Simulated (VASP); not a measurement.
# SrO in VASP: notebook

The runs below take SrO through single point, with PBE+D3(BJ).

Everything below comes from runs of VASP 6.6.1. Logs are shortened: lines on timing, memory, paths and dates and some standing lists are left out, and cuts for length are marked.

**1. The structure**

The cell holds a slab with vacuum, 4 atoms: a = 3.629 Å, b = 3.629 Å, c = 19.566 Å, α = 90.00°, β = 90.00°, γ = 90.00°.

**2. Single point, PBE+D3(BJ)**

INCAR

```
SYSTEM = SrO
  ALGO = Normal
  DIPOL = 0.5 0.5 0.500
  EDIFF = 1E-6
  ENCUT = 520
  GGA = PE
  IDIPOL = 3
  ISIF = 2
  ISMEAR = 1
  IVDW = 12
  LASPH = .True.
  LCHARG = .False.
  LDIPOL = .True.
  LREAL = .False.
  LWAVE = .False.
  NBANDS = 24
  NELM = 100
  PREC = Accurate
  SIGMA = 0.1
```

KPOINTS

```
k-points
0
Gamma
  4 4 1
  0 0 0
```

POSCAR

```
SrO
1.0
    3.6292962651      0.0000000000      0.0000000000
    0.0000000000      3.6292962651      0.0000000000
    0.0000000000      0.0000000000     19.5663000000
Sr O
2 2
Direct
    0.5000000000      0.5000000000      0.4344204065
    1.0000000000      1.0000000000      0.5655795935
    0.0000000000      0.0000000000      0.4344204065
    0.5000000000      0.5000000000      0.5655795935
```

Potentials or basis: VASP PAW PBE potentials, release 64 (Sr_sv, O).

On the command line:

```console
cat potpaw_PBE.64/Sr_sv/POTCAR potpaw_PBE.64/O/POTCAR > POTCAR
mpirun -np 1 vasp_std > vasp.out
```

OUTCAR:

```text
SYSTEM = SrO
   EDIFF = 1E-6
   ENCUT = 520
   GGA = PE
   ISIF = 2
   ISMEAR = 1
   IVDW = 12
   LASPH = .True.
   LREAL = .False.
   NELM = 100
   PREC = Accurate
 IVDW          = 12

 ion  position               nearest neighbor table
   1  0.500  0.500  0.434-   3 2.57   3 2.57   3 2.57   3 2.57   4 2.57   2 3.63   2 3.63   2 3.63
                             2 3.63
   2  0.000  0.000  0.566-   4 2.57   4 2.57   4 2.57   4 2.57   3 2.57   1 3.63   1 3.63   1 3.63
                             1 3.63
   3  0.000  0.000  0.434-   1 2.57   1 2.57   1 2.57   1 2.57   2 2.57
   4  0.500  0.500  0.566-   2 2.57   2 2.57   2 2.57   2 2.57   1 2.57

  LATTYP: Found a simple tetragonal cell.
 ALAT       =     3.6292962651
 C/A-ratio  =     5.3912104636

  Lattice vectors:

 A1 = (   3.6292962651,   0.0000000000,   0.0000000000)
 A2 = (   0.0000000000,   3.6292962651,   0.0000000000)
 A3 = (   0.0000000000,   0.0000000000,  19.5663000000)

Analysis of symmetry for initial positions (statically):
=====================================================================
 Subroutine PRICEL returns:
 Original cell was already a primitive cell.

 Routine SETGRP: Setting up the symmetry group for a
 simple tetragonal supercell.

 Subroutine GETGRP returns: Found 16 space group operations
 (whereof  8 operations were pure point group operations)
 out of a pool of 16 trial point group operations.

The static configuration has the point symmetry C_4v.
 The point group associated with its full space group is D_4h.

Analysis of symmetry for dynamics (positions and initial velocities):
=====================================================================
 Subroutine PRICEL returns:
 Original cell was already a primitive cell.

 Routine SETGRP: Setting up the symmetry group for a
 simple tetragonal supercell.

 Subroutine GETGRP returns: Found 16 space group operations
 (whereof  8 operations were pure point group operations)
 out of a pool of 16 trial point group operations.

The dynamic configuration has the point symmetry C_4v.
 The point group associated with its full space group is D_4h.

 Subroutine INISYM returns: Found 16 space group operations
 (whereof  8 operations are pure point group operations),
 and found     1 'primitive' translations

----------------------------------------------------------------------------------------

                                     Primitive cell

  volume of cell :     257.7232

  direct lattice vectors                    reciprocal lattice vectors
     3.629296265  0.000000000  0.000000000     0.275535511  0.000000000  0.000000000
     0.000000000  3.629296265  0.000000000     0.000000000  0.275535511  0.000000000
     0.000000000  0.000000000 19.566300000     0.000000000  0.000000000  0.051108283

  length of vectors
     3.629296265  3.629296265 19.566300000     0.275535511  0.275535511  0.051108283

  position of ions in fractional coordinates (direct lattice)
     0.500000000  0.500000000  0.434420407
     0.000000000  0.000000000  0.565579593
     0.000000000  0.000000000  0.434420407
     0.500000000  0.500000000  0.565579593

  ion indices of the primitive-cell ions
   primitive index   ion index
                 1           1
                 2           2
                 3           3
                 4           4

----------------------------------------------------------------------------------------

 KPOINTS: k-points

Automatic generation of k-mesh.
 Grid dimensions read from file:
 generate k-points for:    4    4    1

 Generating k-lattice:

  Cartesian coordinates                     Fractional coordinates (reciprocal lattice)
     0.068883878  0.000000000  0.000000000     0.250000000  0.000000000  0.000000000
     0.000000000  0.068883878  0.000000000     0.000000000  0.250000000  0.000000000
     0.000000000  0.000000000  0.051108283     0.000000000  0.000000000  1.000000000

  Length of vectors
     0.068883878  0.068883878  0.051108283

  Shift w.r.t. Gamma in fractional coordinates (k-lattice)
     0.000000000  0.000000000  0.000000000

 Subroutine IBZKPT returns following result:
 ===========================================

 Found      6 irreducible k-points:

 Following reciprocal coordinates:
            Coordinates               Weight
  0.000000  0.000000  0.000000      1.000000
  0.250000  0.000000  0.000000      4.000000
  0.500000  0.000000  0.000000      2.000000
  0.250000  0.250000  0.000000      4.000000
  0.500000  0.250000  0.000000      4.000000
  0.500000  0.500000  0.000000      1.000000
   k-points           NKPTS =      6   k-points in BZ     NKDIM =      6   number of bands    NBANDS=     24
   number of dos      NEDOS =    301   number of ions     NIONS =      4
   total plane-waves  NPLWV = 117600
   dimension x,y,z NGX =    28 NGY =   28 NGZ =  150
   dimension x,y,z NGXF=    56 NGYF=   56 NGZF=  300
   ions per type =               2   2
   NGX,Y,Z   is equivalent  to a cutoff of  12.83, 12.83, 12.74 a.u.
   NGXF,Y,Z  is equivalent  to a cutoff of  25.65, 25.65, 25.49 a.u.
 SYSTEM =  SrO
   PREC   = accura    normal or accurate (medium, high low for compatibility)
   ISTART =      0    job   : 0-new  1-cont  2-samecut
   ICHARG =      2    charge: 1-file 2-atom 10-const
   ISPIN  =      1    spin polarized calculation?
   LNONCOLLINEAR =      F non collinear calculations
   LSORBIT =      F    spin-orbit coupling
   LASPH  =      T    aspherical Exc in radial PAW
   ENCUT  =  520.0 eV  38.22 Ry    6.18 a.u.   6.75  6.75 36.38*2*pi/ulx,y,z
   NELM   =    100;   NELMIN=  2; NELMDL= -5     # of ELM steps
   EDIFF  = 0.1E-05   stopping-criterion for ELM
   LREAL  =      F    real-space projection
   EDIFFG = 0.1E-04   stopping-criterion for IOM
   NSW    =      0    number of steps for IOM
   IBRION =     -1    ionic relax: 0-MD 1-quasi-New 2-CG
   NFREE  =      0    steps in history (QN), initial steepest desc. (CG)
   ISIF   =      2    stress and relaxation
   ISYM   =      2    0-nonsym 1-usesym 2-fastsym
   POTIM  = 0.5000    time-step for ionic-motion
   TEBEG  =    0.0;   TEEND  =   0.0 temperature during run
   PSTRESS=    0.0 pullay stress
   NELECT =      32.0000    total number of electrons
   NUPDOWN=      -1.0000    fix difference up-down
   EMIN   =  10.00;   EMAX   =-10.00  energy-range for DOS
   EFERMI =   0.00;   METHOD = LEGACY
   ISMEAR =     1;   SIGMA  =   0.10  broadening in eV -4-tet -1-fermi 0-gaus
   EFERMI_NEDOS =   21; number of points for ismear=-14 and -15
   IALGO  =     38    algorithm
   IMIX   =      4    mixing-type and parameters
     AMIX     =   0.40;   BMIX     =  1.00
     AMIX_MAG =   1.60;   BMIX_MAG =  1.00
  volume/ion in A,a.u.               =      64.43       434.80
  Fermi-wavevector in a.u.,A,eV,Ry     =   0.816721  1.543379  9.075534  0.667033
  Thomas-Fermi vector in A             =   1.927040
   LORBIT       =      0    0 simple, 1 ext, 2 COOP (PROOUT), +10 PAW based schemes
   GGA     = PE    functional components
   LHFCALC =     F    Hartree Fock is set to
   AEXX    =    0.0000 exact exchange contribution
   IVDW    =    12    specifies the selected vdW correction
   LEPSILON=     F    determine dielectric tensor
   LRPA    =     F    only Hartree local field effects (RPA)
 non-spin polarized calculation
 Methfessel and Paxton  Order N= 1 SIGMA  =   0.10
  energy-cutoff  :      520.00
  volume of cell :      257.72
 maximum number of plane-waves:      6980
 NGX is ok and might be reduce to    28
   NGX = 13   NGY = 13   NGZ = 73

 dipolmoment           0.000000      0.000000      0.000000 electrons x Angstroem

 number of electron      32.0000007 magnetization

 dipolmoment           0.000000      0.000000     -0.000000 electrons x Angstroem

 Free energy of the ion-electron system (eV)
  ---------------------------------------------------
  ext. energy  EPLUGINS =         0.00000000
  ---------------------------------------------------
  free energy    TOTEN  =       -23.30222875 eV

  energy without entropy =      -23.30383923  energy(sigma->0) =      -23.30276557

 E-fermi :  -2.1250     XC(G=0):  -3.3513

 val. band max:       -2.1971312089   @ k =   0.0000   0.0000   0.0000
 cond. band min:       0.1264914108   @ k =   0.0000   0.0000   0.0000
 fundamental gap:      2.3236226197
 Fermi energy:        -2.1249825906

 k-point     1 :       0.0000    0.0000    0.0000
  band No.  band energies     occupation
      1     -35.1122      2.00000
      2     -35.0255      2.00000
      3     -17.9666      2.00000
      4     -17.6541      2.00000
      5     -16.9602      2.00000
      6     -16.9602      2.00000
      7     -16.7812      2.00000
      8     -16.7812      2.00000
      9     -16.7331      2.00000
     10     -16.5645      2.00000
     11      -2.9758      2.00000
     12      -2.9590      2.00000
     13      -2.2647      2.06376
     14      -2.2647      2.06376
     15      -2.1971      1.93430
     16      -2.1971      1.93430
     17       0.1265      0.00000
     18       0.7353      0.00000
     19       1.4253      0.00000
     20       1.5917      0.00000
     21       2.5751      0.00000
     22       2.8544      0.00000
     23       2.8664      0.00000
     24       4.0956      0.00000

 k-point     2 :       0.2500    0.0000    0.0000
  band No.  band energies     occupation
      1     -35.0767      2.00000
      2     -35.0150      2.00000
      3     -18.3636      2.00000
      4     -18.3167      2.00000
      5     -17.2526      2.00000
      6     -17.0284      2.00000
      7     -16.8878      2.00000
      8     -16.7594      2.00000
      9     -15.8877      2.00000
     10     -15.8252      2.00000
     11      -3.3616      2.00000
     12      -3.3290      2.00000
     13      -2.9319      2.00000
     14      -2.8458      2.00000
     15      -2.7815      2.00000
     16      -2.7622      2.00000
     17       0.9023      0.00000
     18       1.3589      0.00000
     19       2.3366      0.00000
     20       2.8292      0.00000
     21       3.2432      0.00000
     22       3.7976      0.00000
     23       4.0239      0.00000
     24       4.0529      0.00000

 k-point     3 :       0.5000    0.0000    0.0000
  band No.  band energies     occupation
      1     -35.0227      2.00000
      2     -35.0227      2.00000
      3     -18.7433      2.00000
      4     -18.7433      2.00000
      5     -17.1496      2.00000
      6     -17.1496      2.00000
      7     -16.7755      2.00000
      8     -16.7755      2.00000
      9     -15.4431      2.00000
     10     -15.4431      2.00000
     11      -4.0190      2.00000
     12      -4.0190      2.00000
     13      -3.2415      2.00000
     14      -3.2415      2.00000
     15      -3.0237      2.00000
     16      -3.0237      2.00000
     17       2.6518      0.00000
     18       2.6518      0.00000
     19       3.2031      0.00000
     20       3.2031      0.00000
     21       4.2957      0.00000
     22       4.2957      0.00000
     23       4.4581      0.00000
     24       4.4581      0.00000

 k-point     4 :       0.2500    0.2500    0.0000
  band No.  band energies     occupation
      1     -35.0462      2.00000
      2     -35.0023      2.00000
      3     -18.3610      2.00000
      4     -18.2763      2.00000
      5     -17.2280      2.00000
      6     -17.2064      2.00000
      7     -17.0173      2.00000
      8     -16.9901      2.00000
      9     -15.8387      2.00000
     10     -15.8119      2.00000
     11      -3.5801      2.00000
     12      -3.4714      2.00000
     13      -2.9395      2.00000
     14      -2.8580      2.00000
     15      -2.6098      2.00000
     16      -2.4163      2.00030
     17       1.5191      0.00000
     18       1.9489      0.00000
     19       2.8348      0.00000
     20       3.0315      0.00000
     21       3.8536      0.00000
     22       4.0245      0.00000
     23       4.1240      0.00000
     24       4.5742      0.00000

 k-point     5 :       0.5000    0.2500    0.0000
  band No.  band energies     occupation
      1     -35.0025      2.00000
      2     -35.0025      2.00000
      3     -18.4014      2.00000
      4     -18.4014      2.00000
      5     -17.1676      2.00000
      6     -17.1676      2.00000
      7     -17.0464      2.00000
      8     -17.0464      2.00000
      9     -15.9567      2.00000
     10     -15.9567      2.00000
     11      -3.3258      2.00000
     12      -3.3258      2.00000
     13      -2.8660      2.00000
     14      -2.8660      2.00000
     15      -2.7996      2.00000
     16      -2.7996      2.00000
     17       2.5452      0.00000
     18       2.5452      0.00000
     19       3.3994      0.00000
     20       3.3994      0.00000
     21       4.0370      0.00000
     22       4.0370      0.00000
     23       5.1271      0.00000
     24       5.1271      0.00000

 k-point     6 :       0.5000    0.5000    0.0000
  band No.  band energies     occupation
      1     -34.9821      2.00000
      2     -34.9821      2.00000
      3     -17.7217      2.00000
      4     -17.7217      2.00000
      5     -17.4823      2.00000
      6     -17.4823      2.00000
      7     -17.1923      2.00000
      8     -17.1923      2.00000
      9     -16.6060      2.00000
     10     -16.6060      2.00000
     11      -2.6625      2.00000
     12      -2.6625      2.00000
     13      -2.6171      2.00000
     14      -2.6171      2.00000
     15      -2.3868      2.00134
     16      -2.3868      2.00134
     17       1.8168      0.00000
     18       1.8168      0.00000
     19       4.1842      0.00000
     20       4.1842      0.00000
     21       4.5656      0.00000
     22       4.5656      0.00000
     23       5.8271      0.00000
     24       5.8271      0.00000

------------------------ aborting loop because EDIFF is reached ----------------------------------------

 vacuum level on the upper side and lower side of the slab       (xc-potential included)        -0.147        -0.147

 Edisp (eV)   -0.53310

 E8    (eV) :    -0.2689

  FORCE on cell =-STRESS in cart. coord.  units (eV):
  Direction    XX          YY          ZZ          XY          YZ          ZX
  --------------------------------------------------------------------------------------
  -------------------------------------------------------------------------------------
  Total      -1.92236    -1.92236    -0.98943     0.00000     0.00000     0.00000
  in kB     -11.95065   -11.95065    -6.15096     0.00000     0.00000     0.00000
  external pressure =      -10.02 kB  Pullay stress =        0.00 kB

 VOLUME and BASIS-vectors are now :
 -----------------------------------------------------------------------------
  energy-cutoff  :      520.00
  volume of cell :      257.72
      direct lattice vectors                 reciprocal lattice vectors
     3.629296265  0.000000000  0.000000000     0.275535511  0.000000000  0.000000000
     0.000000000  3.629296265  0.000000000     0.000000000  0.275535511  0.000000000
     0.000000000  0.000000000 19.566300000     0.000000000  0.000000000  0.051108283

 POSITION                                       TOTAL-FORCE (eV/Angst)
 -----------------------------------------------------------------------------------
      1.81465      1.81465      8.50000        -0.000000      0.000000     -0.145477
      0.00000      0.00000     11.06630        -0.000000     -0.000000      0.145477
      0.00000      0.00000      8.50000        -0.000000      0.000000      0.510715
      1.81465      1.81465     11.06630         0.000000      0.000000     -0.510715
 -----------------------------------------------------------------------------------
    total drift:                                0.000000      0.000000     -0.000000

  FREE ENERGIE OF THE ION-ELECTRON SYSTEM (eV)
  ---------------------------------------------------
  free  energy   TOTEN  =       -23.8353253731 eV

  energy  without entropy=      -23.8369358555  energy(sigma->0) =      -23.83586220

 vacuum level on the upper side and lower side of the slab         1.355         1.355
```

Wall time 67 s (1 thread of Intel Xeon Platinum 8259CL at 2.50GHz (Skylake/Cascade Lake), shared host); peak memory 0.33 GiB.

Results:

| Quantity | Value |
| --- | --- |
| Free energy | -23.8353 eV |
| Largest force | 0.511 eV/Å |
| Band gap on the k mesh | 2.32 eV, direct |
| Dispersion energy per atom | -0.133 eV |

Forces in eV/Å, atoms in the order of the input:
```
Sr   0.000  0.000 -0.145
Sr   0.000  0.000  0.145
O    0.000  0.000  0.511
O    0.000  0.000 -0.511
```

Levels at points of the mesh, in eV from the valence-band top:
```
           k point  band 13  band 14  band 15  band 16  band 17  band 18  band 19  band 20
(0.00, 0.00, 0.00)    -0.07    -0.07     0.00     0.00     2.32     2.93     3.62     3.79
(0.50, 0.00, 0.00)    -1.04    -1.04    -0.83    -0.83     4.85     4.85     5.40     5.40
(0.50, 0.50, 0.00)    -0.42    -0.42    -0.19    -0.19     4.01     4.01     6.38     6.38
```

Caveat: the k mesh is coarse (spacing up to 0.43 Å⁻¹), so the values aren't converged. As with any semilocal functional, this PBE gap is likely too small.

(Part 1 of 2 ends here.)
